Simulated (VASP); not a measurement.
# ThMg2 (Fd-3m) in VASP: single point with r2SCAN

Aim: the single point of ThMg2 with r2SCAN.

Everything below comes from runs of VASP 6.6.1. Logs are shortened: lines on timing, memory, paths and dates and some standing lists are left out, and cuts for length are marked.

**1. The cell of the first run**

Symmetry: Fd-3m, No. 227, cubic system. The conventional cell has a = 8.520 Å, b = 8.520 Å, c = 8.520 Å, α = 90.00°, β = 90.00°, γ = 90.00°. Within 4.6 Å of Th (site symmetry -43m) lie 12 Mg at 3.53 Å and 4 Th at 3.69 Å. Within 4.0 Å of Mg (site symmetry -3m) lie 6 Mg at 3.01 Å and 6 Th at 3.53 Å.

**2. Single point, r2SCAN**

File POSCAR:

```
ThMg2
1.0
    0.0000000000      4.2599500000      4.2599500000
    4.2599500000      0.0000000000      4.2599500000
    4.2599500000      4.2599500000      0.0000000000
Th Mg
2 4
Direct
    0.0000000000      0.0000000000      0.0000000000
    0.2500000000      0.2500000000      0.2500000000
    0.6250000000      0.6250000000      0.6250000000
    0.1250000000      0.6250000000      0.6250000000
    0.6250000000      0.6250000000      0.1250000000
    0.6250000000      0.1250000000      0.6250000000
```

File INCAR.step1:

```
SYSTEM = ThMg2
ALGO = Normal
EDIFF = 1E-5
ENCUT = 800
GGA = PE
GGA_COMPAT = .False.
ISMEAR = -1
LASPH = .True.
LCHARG = .False.
LMAXMIX = 6
LREAL = .False.
LWAVE = .True.
NBANDS = 25
NELM = 200
PREC = Accurate
SIGMA = 0.1
```

File INCAR.step2:

```
SYSTEM = ThMg2
ALGO = Normal
EDIFF = 1E-6
ENCUT = 800
GGA_COMPAT = .False.
ISIF = 2
ISMEAR = -1
ISTART = 1
LASPH = .True.
LCHARG = .False.
LMAXMIX = 6
LMIXTAU = .True.
LREAL = .False.
LWAVE = .False.
METAGGA = R2SCAN
NBANDS = 25
NELM = 200
PREC = Accurate
SIGMA = 0.1
```

File KPOINTS:

```
k-points
0
Gamma
  7 7 7
  0 0 0
```

Potentials or basis: VASP PAW PBE potentials, release 64 (Th, Mg).

Launch:

```bash
cat potpaw_PBE.64/Th/POTCAR potpaw_PBE.64/Mg/POTCAR > POTCAR
cp INCAR.step1 INCAR
mpirun -np 1 vasp_std > vasp.out
cp INCAR.step2 INCAR
mpirun -np 1 vasp_std > vasp.out
```

OUTCAR:

```text
SYSTEM = ThMg2
   EDIFF = 1E-6
   ENCUT = 800
   ISIF = 2
   ISMEAR = -1
   ISTART = 1
   LASPH = .True.
   LREAL = .False.
   METAGGA = R2SCAN
   NELM = 200
   PREC = Accurate

 ion  position               nearest neighbor table
   1  0.000  0.000  0.000-   6 3.53   4 3.53   3 3.53   5 3.53   5 3.53   5 3.53   3 3.53   4 3.53
                             6 3.53   4 3.53   3 3.53   6 3.53   2 3.69   2 3.69   2 3.69   2 3.69
   2  0.250  0.250  0.250-   5 3.53   3 3.53   4 3.53   6 3.53   4 3.53   6 3.53   3 3.53   6 3.53
                             5 3.53   3 3.53   5 3.53   4 3.53   1 3.69   1 3.69   1 3.69   1 3.69
   3  0.625  0.625  0.625-   4 3.01   5 3.01   6 3.01   5 3.01   6 3.01   4 3.01   1 3.53   2 3.53
                             1 3.53   2 3.53   1 3.53   2 3.53
   4  0.125  0.625  0.625-   3 3.01   5 3.01   6 3.01   3 3.01   5 3.01   6 3.01   2 3.53   1 3.53
                             2 3.53   1 3.53   1 3.53   2 3.53
   5  0.625  0.625  0.125-   3 3.01   3 3.01   4 3.01   6 3.01   6 3.01   4 3.01   1 3.53   2 3.53
                             1 3.53   2 3.53   1 3.53   2 3.53
   6  0.625  0.125  0.625-   3 3.01   5 3.01   3 3.01   4 3.01   5 3.01   4 3.01   1 3.53   2 3.53
                             2 3.53   1 3.53   1 3.53   2 3.53

  LATTYP: Found a face centered cubic cell.
 ALAT       =     8.5199000000

  Lattice vectors:

 A1 = (   0.0000000000,   4.2599500000,   4.2599500000)
 A2 = (   4.2599500000,   0.0000000000,   4.2599500000)
 A3 = (   4.2599500000,   4.2599500000,   0.0000000000)

Analysis of symmetry for initial positions (statically):
=====================================================================
 Subroutine PRICEL returns:
 Original cell was already a primitive cell.

 Routine SETGRP: Setting up the symmetry group for a
 face centered cubic supercell.

 Subroutine GETGRP returns: Found 48 space group operations
 (whereof 24 operations were pure point group operations)
 out of a pool of 48 trial point group operations.

The static configuration has the point symmetry T_d .
 The point group associated with its full space group is O_h .

Analysis of symmetry for dynamics (positions and initial velocities):
=====================================================================
 Subroutine PRICEL returns:
 Original cell was already a primitive cell.

 Routine SETGRP: Setting up the symmetry group for a
 face centered cubic supercell.

 Subroutine GETGRP returns: Found 48 space group operations
 (whereof 24 operations were pure point group operations)
 out of a pool of 48 trial point group operations.

The dynamic configuration has the point symmetry T_d .
 The point group associated with its full space group is O_h .

 Subroutine INISYM returns: Found 48 space group operations
 (whereof 24 operations are pure point group operations),
 and found     1 'primitive' translations

----------------------------------------------------------------------------------------

                                     Primitive cell

  volume of cell :     154.6121

  direct lattice vectors                    reciprocal lattice vectors
     0.000000000  4.259950000  4.259950000    -0.117372270  0.117372270  0.117372270
     4.259950000  0.000000000  4.259950000     0.117372270 -0.117372270  0.117372270
     4.259950000  4.259950000  0.000000000     0.117372270  0.117372270 -0.117372270

  length of vectors
     6.024479065  6.024479065  6.024479065     0.203294734  0.203294734  0.203294734

  position of ions in fractional coordinates (direct lattice)
     0.000000000  0.000000000  0.000000000
     0.250000000  0.250000000  0.250000000
     0.625000000  0.625000000  0.625000000
     0.125000000  0.625000000  0.625000000
     0.625000000  0.625000000  0.125000000
     0.625000000  0.125000000  0.625000000

  ion indices of the primitive-cell ions
   primitive index   ion index
                 1           1
                 2           2
                 3           3
                 4           4
                 5           5
                 6           6

----------------------------------------------------------------------------------------

 KPOINTS: k-points

Automatic generation of k-mesh.
 Grid dimensions read from file:
 generate k-points for:    7    7    7

 Generating k-lattice:

  Cartesian coordinates                     Fractional coordinates (reciprocal lattice)
    -0.016767467  0.016767467  0.016767467     0.142857143  0.000000000  0.000000000
     0.016767467 -0.016767467  0.016767467     0.000000000  0.142857143  0.000000000
     0.016767467  0.016767467 -0.016767467     0.000000000  0.000000000  0.142857143

  Length of vectors
     0.029042105  0.029042105  0.029042105

  Shift w.r.t. Gamma in fractional coordinates (k-lattice)
     0.000000000  0.000000000  0.000000000

 Subroutine IBZKPT returns following result:
 ===========================================

 Found     20 irreducible k-points:

 Following reciprocal coordinates:
            Coordinates               Weight
  0.000000  0.000000  0.000000      1.000000
  0.142857  0.000000  0.000000      8.000000
  0.285714  0.000000  0.000000      8.000000
  0.428571  0.000000  0.000000      8.000000
  0.142857  0.142857  0.000000      6.000000
  0.285714  0.142857  0.000000     24.000000
[... 12 lines left out ...]
 -0.428571  0.428571  0.142857     24.000000
 -0.285714  0.428571  0.142857     24.000000
   k-points           NKPTS =     20   k-points in BZ     NKDIM =     20   number of bands    NBANDS=     25
   number of dos      NEDOS =    301   number of ions     NIONS =      6
   total plane-waves  NPLWV = 175616
   dimension x,y,z NGX =    56 NGY =   56 NGZ =   56
   dimension x,y,z NGXF=   112 NGYF=  112 NGZF=  112
   ions per type =               2   4
   NGX,Y,Z   is equivalent  to a cutoff of  15.45, 15.45, 15.45 a.u.
   NGXF,Y,Z  is equivalent  to a cutoff of  30.91, 30.91, 30.91 a.u.
 SYSTEM =  ThMg2
   PREC   = accura    normal or accurate (medium, high low for compatibility)
   ISTART =      1    job   : 0-new  1-cont  2-samecut
   ICHARG =      0    charge: 1-file 2-atom 10-const
   ISPIN  =      1    spin polarized calculation?
   LNONCOLLINEAR =      F non collinear calculations
   LSORBIT =      F    spin-orbit coupling
   LASPH  =      T    aspherical Exc in radial PAW
   ENCUT  =  800.0 eV  58.80 Ry    7.67 a.u.  13.89 13.89 13.89*2*pi/ulx,y,z
   NELM   =    200;   NELMIN=  2; NELMDL=  0     # of ELM steps
   EDIFF  = 0.1E-05   stopping-criterion for ELM
   LREAL  =      F    real-space projection
   EDIFFG = 0.1E-04   stopping-criterion for IOM
   NSW    =      0    number of steps for IOM
   IBRION =     -1    ionic relax: 0-MD 1-quasi-New 2-CG
   NFREE  =      0    steps in history (QN), initial steepest desc. (CG)
   ISIF   =      2    stress and relaxation
   ISYM   =      2    0-nonsym 1-usesym 2-fastsym
   POTIM  = 0.5000    time-step for ionic-motion
   TEBEG  =    0.0;   TEEND  =   0.0 temperature during run
   PSTRESS=    0.0 pullay stress
   NELECT =      32.0000    total number of electrons
   NUPDOWN=      -1.0000    fix difference up-down
   EMIN   =  10.00;   EMAX   =-10.00  energy-range for DOS
   EFERMI =   0.00;   METHOD = LEGACY
   ISMEAR =    -1;   SIGMA  =   0.10  broadening in eV -4-tet -1-fermi 0-gaus
   EFERMI_NEDOS =   21; number of points for ismear=-14 and -15
   IALGO  =     38    algorithm
   IMIX   =      4    mixing-type and parameters
     AMIX     =   0.40;   BMIX     =  1.00
     AMIX_MAG =   1.60;   BMIX_MAG =  1.00
  volume/ion in A,a.u.               =      25.77       173.90
  Fermi-wavevector in a.u.,A,eV,Ry     =   0.968375  1.829964 12.758870  0.937751
  Thomas-Fermi vector in A             =   2.098339
   LORBIT       =      0    0 simple, 1 ext, 2 COOP (PROOUT), +10 PAW based schemes
   METAGGA = R2SCAN    functional components
   LHFCALC =     F    Hartree Fock is set to
   AEXX    =    0.0000 exact exchange contribution
   IVDW    =     0    specifies the selected vdW correction
   LEPSILON=     F    determine dielectric tensor
   LRPA    =     F    only Hartree local field effects (RPA)
 non-spin polarized calculation
  energy-cutoff  :      800.00
  volume of cell :      154.61
 maximum number of plane-waves:      7970
   NGX = 27   NGY = 27   NGZ = 27

 number of electron      31.9999998 magnetization

 Free energy of the ion-electron system (eV)
  ---------------------------------------------------
  ext. energy  EPLUGINS =         0.00000000
  ---------------------------------------------------
  free energy    TOTEN  =      -163.67747454 eV

  energy without entropy =     -163.51068003  energy(sigma->0) =     -163.59407729

 E-fermi :   4.7246     XC(G=0): -10.2438

 val. band max:        4.7227969907   @ k =  -0.2857   0.4286   0.1429
 cond. band min:       4.7497586544   @ k =  -0.2857   0.4286   0.1429
 fundamental gap:      0.0269616637
 Fermi energy:         4.7245800121

 k-point     1 :       0.0000    0.0000    0.0000
  band No.  band energies     occupation
      1     -36.4318      2.00000
      2     -36.3214      2.00000
      3     -14.0338      2.00000
      4     -14.0338      2.00000
      5     -14.0338      2.00000
      6     -13.5453      2.00000
[... 17 lines left out ...]
     24       6.4685      0.00000
     25       6.4685      0.00000

 k-point     2 :       0.1429    0.0000    0.0000
  band No.  band energies     occupation
      1     -36.4278      2.00000
      2     -36.3255      2.00000
      3     -14.0473      2.00000
      4     -14.0473      2.00000
      5     -14.0378      2.00000
      6     -13.5459      2.00000
[... 17 lines left out ...]
     24       6.5615      0.00000
     25       6.5615      0.00000
[... 474 lines left out ...]
     24       6.5906      0.00000
     25       6.7940      0.00000

 k-point    20 :      -0.2857    0.4286    0.1429
  band No.  band energies     occupation
      1     -36.3845      2.00000
      2     -36.3692      2.00000
      3     -14.1784      2.00000
      4     -14.1521      2.00000
      5     -13.8567      2.00000
      6     -13.7438      2.00000
[... 17 lines left out ...]
     24       6.7114      0.00000
     25       6.7285      0.00000

------------------------ aborting loop because EDIFF is reached ----------------------------------------

  FORCE on cell =-STRESS in cart. coord.  units (eV):
  Direction    XX          YY          ZZ          XY          YZ          ZX
  --------------------------------------------------------------------------------------
  -------------------------------------------------------------------------------------
  Total        0.5286543      0.5286543      0.5286543     -0.0000000     -0.0000000     -0.0000000
  in kB        5.4782126      5.4782126      5.4782126     -0.0000000     -0.0000000     -0.0000000
  external PRESSURE =       5.4782126 kB  Pullay stress =       0.0000000 kB

 VOLUME and BASIS-vectors are now :
 -----------------------------------------------------------------------------
  energy-cutoff  :      800.00
  volume of cell :      154.61
      direct lattice vectors                 reciprocal lattice vectors
     0.000000000  4.259950000  4.259950000    -0.117372270  0.117372270  0.117372270
     4.259950000  0.000000000  4.259950000     0.117372270 -0.117372270  0.117372270
     4.259950000  4.259950000  0.000000000     0.117372270  0.117372270 -0.117372270

 POSITION                                       TOTAL-FORCE (eV/Angst)
 -----------------------------------------------------------------------------------
      0.00000      0.00000      0.00000         0.000000     -0.000000      0.000000
      2.12997      2.12997      2.12997         0.000000     -0.000000     -0.000000
      5.32494      5.32494      5.32494        -0.000000      0.000000     -0.000000
      5.32494      3.19496      3.19496        -0.000000      0.000000     -0.000000
      3.19496      3.19496      5.32494        -0.000000      0.000000      0.000000
      3.19496      5.32494      3.19496        -0.000000      0.000000      0.000000
 -----------------------------------------------------------------------------------
    total drift:                                0.000000      0.000000      0.000000

  FREE ENERGIE OF THE ION-ELECTRON SYSTEM (eV)
  ---------------------------------------------------
  free  energy   TOTEN  =      -163.6774745438 eV

  energy  without entropy=     -163.5106800311  energy(sigma->0) =     -163.59407729
```

Wall time 10 min (1 thread of Intel Xeon Platinum 8488C (Sapphire Rapids), shared host); peak memory 0.55 GiB.

What came out:

* Free energy: -163.6775 eV
* Pressure: 0.5 GPa
* Band gap on the k mesh: zero (band 16 reaches 4.97 eV, above the bottom of band 17 at 3.86 eV)

Levels at points of the mesh, in eV from the Fermi level:
| k point | band 13 | band 14 | band 15 | band 16 | band 17 | band 18 | band 19 | band 20 |
| --- | --- | --- | --- | --- | --- | --- | --- | --- |
| (0.00, 0.00, 0.00) | -1.22 | -1.22 | -1.19 | -0.87 | -0.87 | -0.87 | 0.77 | 1.70 |

Caveat: the PAW data sets were made with another functional, which shifts forces and pressure a little; spin-orbit coupling is left out, which moves the levels of the heavy elements.
